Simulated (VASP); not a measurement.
# HfV2 (Fd-3m) in VASP: further runs, part 2 of 2

VASP 6.6.1.

### Step 3. Single point, r2SCAN, collinear spin, ferromagnetic start

POSCAR

```
HfV2
1.0
    0.0000000000      3.7060000000      3.7060000000
    3.7060000000      0.0000000000      3.7060000000
    3.7060000000      3.7060000000      0.0000000000
Hf V
2 4
Direct
    0.5000000000      0.5000000000      0.5000000000
    0.7500000000      0.7500000000      0.7500000000
    0.1250000000      0.1250000000      0.1250000000
    0.6250000000      0.1250000000      0.1250000000
    0.1250000000      0.1250000000      0.6250000000
    0.1250000000      0.6250000000      0.1250000000
```

INCAR.step1

```
PREC     = Accurate       # precision mode
ENCUT    = 520            # plane-wave cutoff, eV
ISMEAR   = 0              # smearing method
SIGMA    = 0.1            # smearing width, eV
LREAL    = False          # projectors in reciprocal space
LASPH    = True           # aspherical terms in the spheres
NELM     = 150            # most SCF steps
ISPIN    = 2              # spin polarisation
MAGMOM   = 0 0 0.16 0.16 0.16 0.16 # initial moments
NUPDOWN  = 0.64           # fixed moment
LMAXMIX  = 4              # l up to which the mixer works
NBANDS   = 49             # bands
GGA      = PE             # functional
ALGO     = Normal         # electronic algorithm
EDIFF    = 1E-4           # SCF threshold, eV
LWAVE    = True           # write WAVECAR
LCHARG   = False          # write CHGCAR
```

INCAR.step2

```
PREC     = Accurate       # precision mode
ENCUT    = 520            # plane-wave cutoff, eV
EDIFF    = 1E-6           # SCF threshold, eV
ISMEAR   = 0              # smearing method
SIGMA    = 0.1            # smearing width, eV
LREAL    = False          # projectors in reciprocal space
LASPH    = True           # aspherical terms in the spheres
NELM     = 150            # most SCF steps
ALGO     = Normal         # electronic algorithm
ISIF     = 2              # what is computed and relaxed
LWAVE    = False          # write WAVECAR
LCHARG   = False          # write CHGCAR
ISPIN    = 2              # spin polarisation
MAGMOM   = 0 0 0.16 0.16 0.16 0.16 # initial moments
LORBIT   = 11             # projections on sites
NUPDOWN  = 0.64           # fixed moment
LMAXMIX  = 4              # l up to which the mixer works
METAGGA  = R2SCAN         # meta-GGA
LMIXTAU  = True         
NBANDS   = 49             # bands
ISTART   = 1
```

KPOINTS

```
Automatic mesh
0
Gamma
  5 5 5
```

Potentials or basis: VASP PAW PBE potentials, release 64 (Hf_pv, V_sv).

Launch:

```
$ cat potpaw_PBE.64/Hf_pv/POTCAR potpaw_PBE.64/V_sv/POTCAR > POTCAR
$ cp INCAR.step1 INCAR
$ mpirun -np 1 vasp_std > vasp.out
$ cp INCAR.step2 INCAR
$ mpirun -np 1 vasp_std > vasp.out
```

OUTCAR:

```text
PREC = Accurate
   ENCUT = 520
   EDIFF = 1E-6
   ISMEAR = 0
   LREAL = False
   LASPH = True
   NELM = 150
   ISIF = 2
   ISPIN = 2
   LORBIT = 11
   NUPDOWN = 0.64
   METAGGA = R2SCAN
   ISTART = 1

 ion  position               nearest neighbor table
   1  0.500  0.500  0.500-   3 3.07   5 3.07   6 3.07   3 3.07   4 3.07   5 3.07   3 3.07   4 3.07
                             6 3.07   4 3.07   5 3.07   6 3.07   2 3.21   2 3.21   2 3.21   2 3.21
   2  0.750  0.750  0.750-   4 3.07   5 3.07   6 3.07   3 3.07   4 3.07   6 3.07   3 3.07   4 3.07
                             5 3.07   3 3.07   5 3.07   6 3.07   1 3.21   1 3.21   1 3.21   1 3.21
   3  0.125  0.125  0.125-   4 2.62   5 2.62   6 2.62   5 2.62   6 2.62   4 2.62   1 3.07   2 3.07
                             1 3.07   2 3.07   1 3.07   2 3.07
   4  0.625  0.125  0.125-   3 2.62   5 2.62   6 2.62   3 2.62   5 2.62   6 2.62   2 3.07   1 3.07
                             1 3.07   2 3.07   2 3.07   1 3.07
   5  0.125  0.125  0.625-   3 2.62   3 2.62   4 2.62   6 2.62   6 2.62   4 2.62   1 3.07   2 3.07
                             1 3.07   2 3.07   1 3.07   2 3.07
   6  0.125  0.625  0.125-   3 2.62   5 2.62   3 2.62   4 2.62   5 2.62   4 2.62   2 3.07   1 3.07
                             2 3.07   2 3.07   1 3.07   1 3.07

  LATTYP: Found a face centered cubic cell.
 ALAT       =     7.4120000000

  Lattice vectors:

 A1 = (   0.0000000000,   3.7060000000,   3.7060000000)
 A2 = (   3.7060000000,   0.0000000000,   3.7060000000)
 A3 = (   3.7060000000,   3.7060000000,   0.0000000000)

Analysis of symmetry for initial positions (statically):
=====================================================================
 Subroutine PRICEL returns:
 Original cell was already a primitive cell.

 Routine SETGRP: Setting up the symmetry group for a
 face centered cubic supercell.

 Subroutine GETGRP returns: Found 48 space group operations
 (whereof 24 operations were pure point group operations)
 out of a pool of 48 trial point group operations.

[... 181 lines left out ...]
 k-point     1 :       0.0000    0.0000    0.0000
  band No.  band energies     occupation
      1     -59.4090      1.00000
      2     -59.2500      1.00000
      3     -59.2500      1.00000
      4     -59.2500      1.00000
      5     -32.6406      1.00000
      6     -32.2682      1.00000
[... 499 lines left out ...]
     47       9.8088      0.00000
     48      10.0839      0.00000
 Fermi energy:         6.7255897983

 spin component 2

 k-point     1 :       0.0000    0.0000    0.0000
  band No.  band energies     occupation
      1     -59.2950      1.00000
      2     -59.1365      1.00000
      3     -59.1365      1.00000
      4     -59.1365      1.00000
      5     -32.5291      1.00000
      6     -32.1527      1.00000
[... 499 lines left out ...]
     47       9.8787      0.00000
     48      10.1640      0.00000
 [bands above 48 left out]

------------------------ aborting loop because EDIFF is reached ----------------------------------------

  FORCE on cell =-STRESS in cart. coord.  units (eV):
  Direction    XX          YY          ZZ          XY          YZ          ZX
  --------------------------------------------------------------------------------------
  -------------------------------------------------------------------------------------
  Total       -4.3705421     -4.3705421     -4.3705421      0.0000000      0.0000000     -0.0000000
  in kB      -68.7859365    -68.7859365    -68.7859365      0.0000000      0.0000000     -0.0000000
  external PRESSURE =     -68.7859365 kB  Pullay stress =       0.0000000 kB

 VOLUME and BASIS-vectors are now :
 -----------------------------------------------------------------------------
  energy-cutoff  :      520.00
  volume of cell :      101.80
      direct lattice vectors                 reciprocal lattice vectors
     0.000000000  3.706000000  3.706000000    -0.134916352  0.134916352  0.134916352
     3.706000000  0.000000000  3.706000000     0.134916352 -0.134916352  0.134916352
     3.706000000  3.706000000  0.000000000     0.134916352  0.134916352 -0.134916352

 POSITION                                       TOTAL-FORCE (eV/Angst)
 -----------------------------------------------------------------------------------
      3.70600      3.70600      3.70600        -0.000000     -0.000000      0.000000
      5.55900      5.55900      5.55900         0.000000     -0.000000     -0.000000
      0.92650      0.92650      0.92650        -0.000000      0.000000     -0.000000
      0.92650      2.77950      2.77950        -0.000000      0.000000     -0.000000
      2.77950      2.77950      0.92650        -0.000000      0.000000     -0.000000
      2.77950      0.92650      2.77950        -0.000000      0.000000     -0.000000
 -----------------------------------------------------------------------------------
    total drift:                                0.000000      0.000000      0.000000

  FREE ENERGIE OF THE ION-ELECTRON SYSTEM (eV)
  ---------------------------------------------------
  free  energy   TOTEN  =      -146.4219550792 eV

  energy  without entropy=     -146.3492360112  energy(sigma->0) =     -146.38559555

 total charge

# of ion       s       p       d       tot
------------------------------------------
    1        0.377   6.458   1.481   8.316
    2        0.377   6.458   1.481   8.316
    3        2.338   6.192   3.032  11.562
    4        2.338   6.192   3.032  11.562
    5        2.338   6.192   3.032  11.562
    6        2.338   6.192   3.032  11.562
--------------------------------------------------
tot         10.108  37.683  15.090  62.881

 magnetization (x)

# of ion       s       p       d       tot
------------------------------------------
    1       -0.001   0.020   0.012   0.031
    2       -0.001   0.020   0.012   0.031
    3        0.001   0.011   0.090   0.102
    4        0.001   0.011   0.090   0.102
    5        0.001   0.011   0.090   0.102
    6        0.001   0.011   0.090   0.102
--------------------------------------------------
tot          0.004   0.083   0.383   0.471
```

OUTCAR.step1:

```text
PREC = Accurate
   ENCUT = 520
   ISMEAR = 0
   LREAL = False
   LASPH = True
[... 1269 lines left out ...]
      0.92650      0.92650      0.92650        -0.000000     -0.000000     -0.000000
      0.92650      2.77950      2.77950        -0.000000     -0.000000     -0.000000
      2.77950      2.77950      0.92650        -0.000000     -0.000000     -0.000000
      2.77950      0.92650      2.77950        -0.000000     -0.000000     -0.000000
 -----------------------------------------------------------------------------------
    total drift:                                0.000000      0.000000      0.000000

  FREE ENERGIE OF THE ION-ELECTRON SYSTEM (eV)
  ---------------------------------------------------
  free  energy   TOTEN  =       -55.6197500169 eV

  energy  without entropy=      -55.5536782915  energy(sigma->0) =      -55.58671415
```

It took 6.2 min on 1 thread of Intel Xeon Platinum 8375C at 2.90GHz (Ice Lake), shared host; peak memory 0.35 GiB.

Results:

```
Free energy                                           : -146.4220 eV
Pressure                                              : -6.9 GPa
Net moment                                            : 0.64 μB per cell
Site moments                                          : Hf +0.03; V +0.10 μB
Valence electrons inside the program's atomic spheres : Hf 8.32; V 11.56
```

Caveat: the cell stands under tension; the PAW data sets were made with another functional, which shifts forces and pressure a little; the total moment is fixed, so each spin has its own Fermi level and the state may be an excited one.

### Step 4. Single point, r2SCAN, collinear spin, ferromagnetic start

POSCAR is that of step 3.

INCAR.step1

```
SYSTEM = HfV2
  PREC = Accurate
  ENCUT = 520
  ISMEAR = 0
  SIGMA = 0.1
  LREAL = .FALSE.
  LASPH = .TRUE.
  NELM = 150
  ISPIN = 2
  MAGMOM = 0 0 0.805 0.805 0.805 0.805
  NUPDOWN = 3.22
  LMAXMIX = 4
  NBANDS = 49
  GGA = PE
  ALGO = Normal
  EDIFF = 1E-4
  LWAVE = .TRUE.
  LCHARG = .FALSE.
```

INCAR.step2

```
SYSTEM = HfV2
  PREC = Accurate
  ENCUT = 520
  EDIFF = 1E-6
  ISMEAR = 0
  SIGMA = 0.1
  LREAL = .FALSE.
  LASPH = .TRUE.
  NELM = 150
  ALGO = Normal
  ISIF = 2
  LWAVE = .FALSE.
  LCHARG = .FALSE.
  ISPIN = 2
  MAGMOM = 0 0 0.805 0.805 0.805 0.805
  LORBIT = 11
  NUPDOWN = 3.22
  LMAXMIX = 4
  METAGGA = R2SCAN
  LMIXTAU = .TRUE.
  NBANDS = 49
  ISTART = 1
```

KPOINTS

```
regular mesh
0
G
  5 5 5
  0 0 0
```

Launch:

```
$ cat potpaw_PBE.64/Hf_pv/POTCAR potpaw_PBE.64/V_sv/POTCAR > POTCAR
$ cp INCAR.step1 INCAR
$ mpirun -np 1 vasp_std > vasp.out
$ cp INCAR.step2 INCAR
$ mpirun -np 1 vasp_std > vasp.out
```

Wall time 7.6 min (1 thread of Intel Xeon Platinum 8375C at 2.90GHz (Ice Lake), shared host); peak memory 0.35 GiB.

It converged, with:

```
Free energy                                           : -146.5855 eV
Pressure                                              : -2.0 GPa
Net moment                                            : 3.22 μB per cell
Site moments                                          : Hf -0.21; V +0.81 μB
Valence electrons inside the program's atomic spheres : Hf 8.34; V 11.53
```

Caveat: the PAW data sets were made with another functional, which shifts forces and pressure a little; the total moment is fixed, so each spin has its own Fermi level and the state may be an excited one.

### Step 5. Overview

```tsv
fixed moment (μB)	pressure (GPa)	moment (μB)
3.86	-1.6	3.86
0.64	-6.9	0.64
3.22	-2.0	3.22
```

Alike in all rows: task single point; level r2SCAN; potentials or basis VASP PAW PBE potentials, release 64 (Hf_pv, V_sv); spin collinear, ferromagnetic start; cell as given; k mesh 5 × 5 × 5; cutoff (eV) 520; smearing gaussian 0.1 eV.

Caveats: the PAW data sets were made with another functional, which shifts forces and pressure a little; the total moment is fixed, so each spin has its own Fermi level and the state may be an excited one; the cell stands under tension (at least some runs).

Total energies depend on the potentials used, so only differences within one code and one set of settings carry meaning.
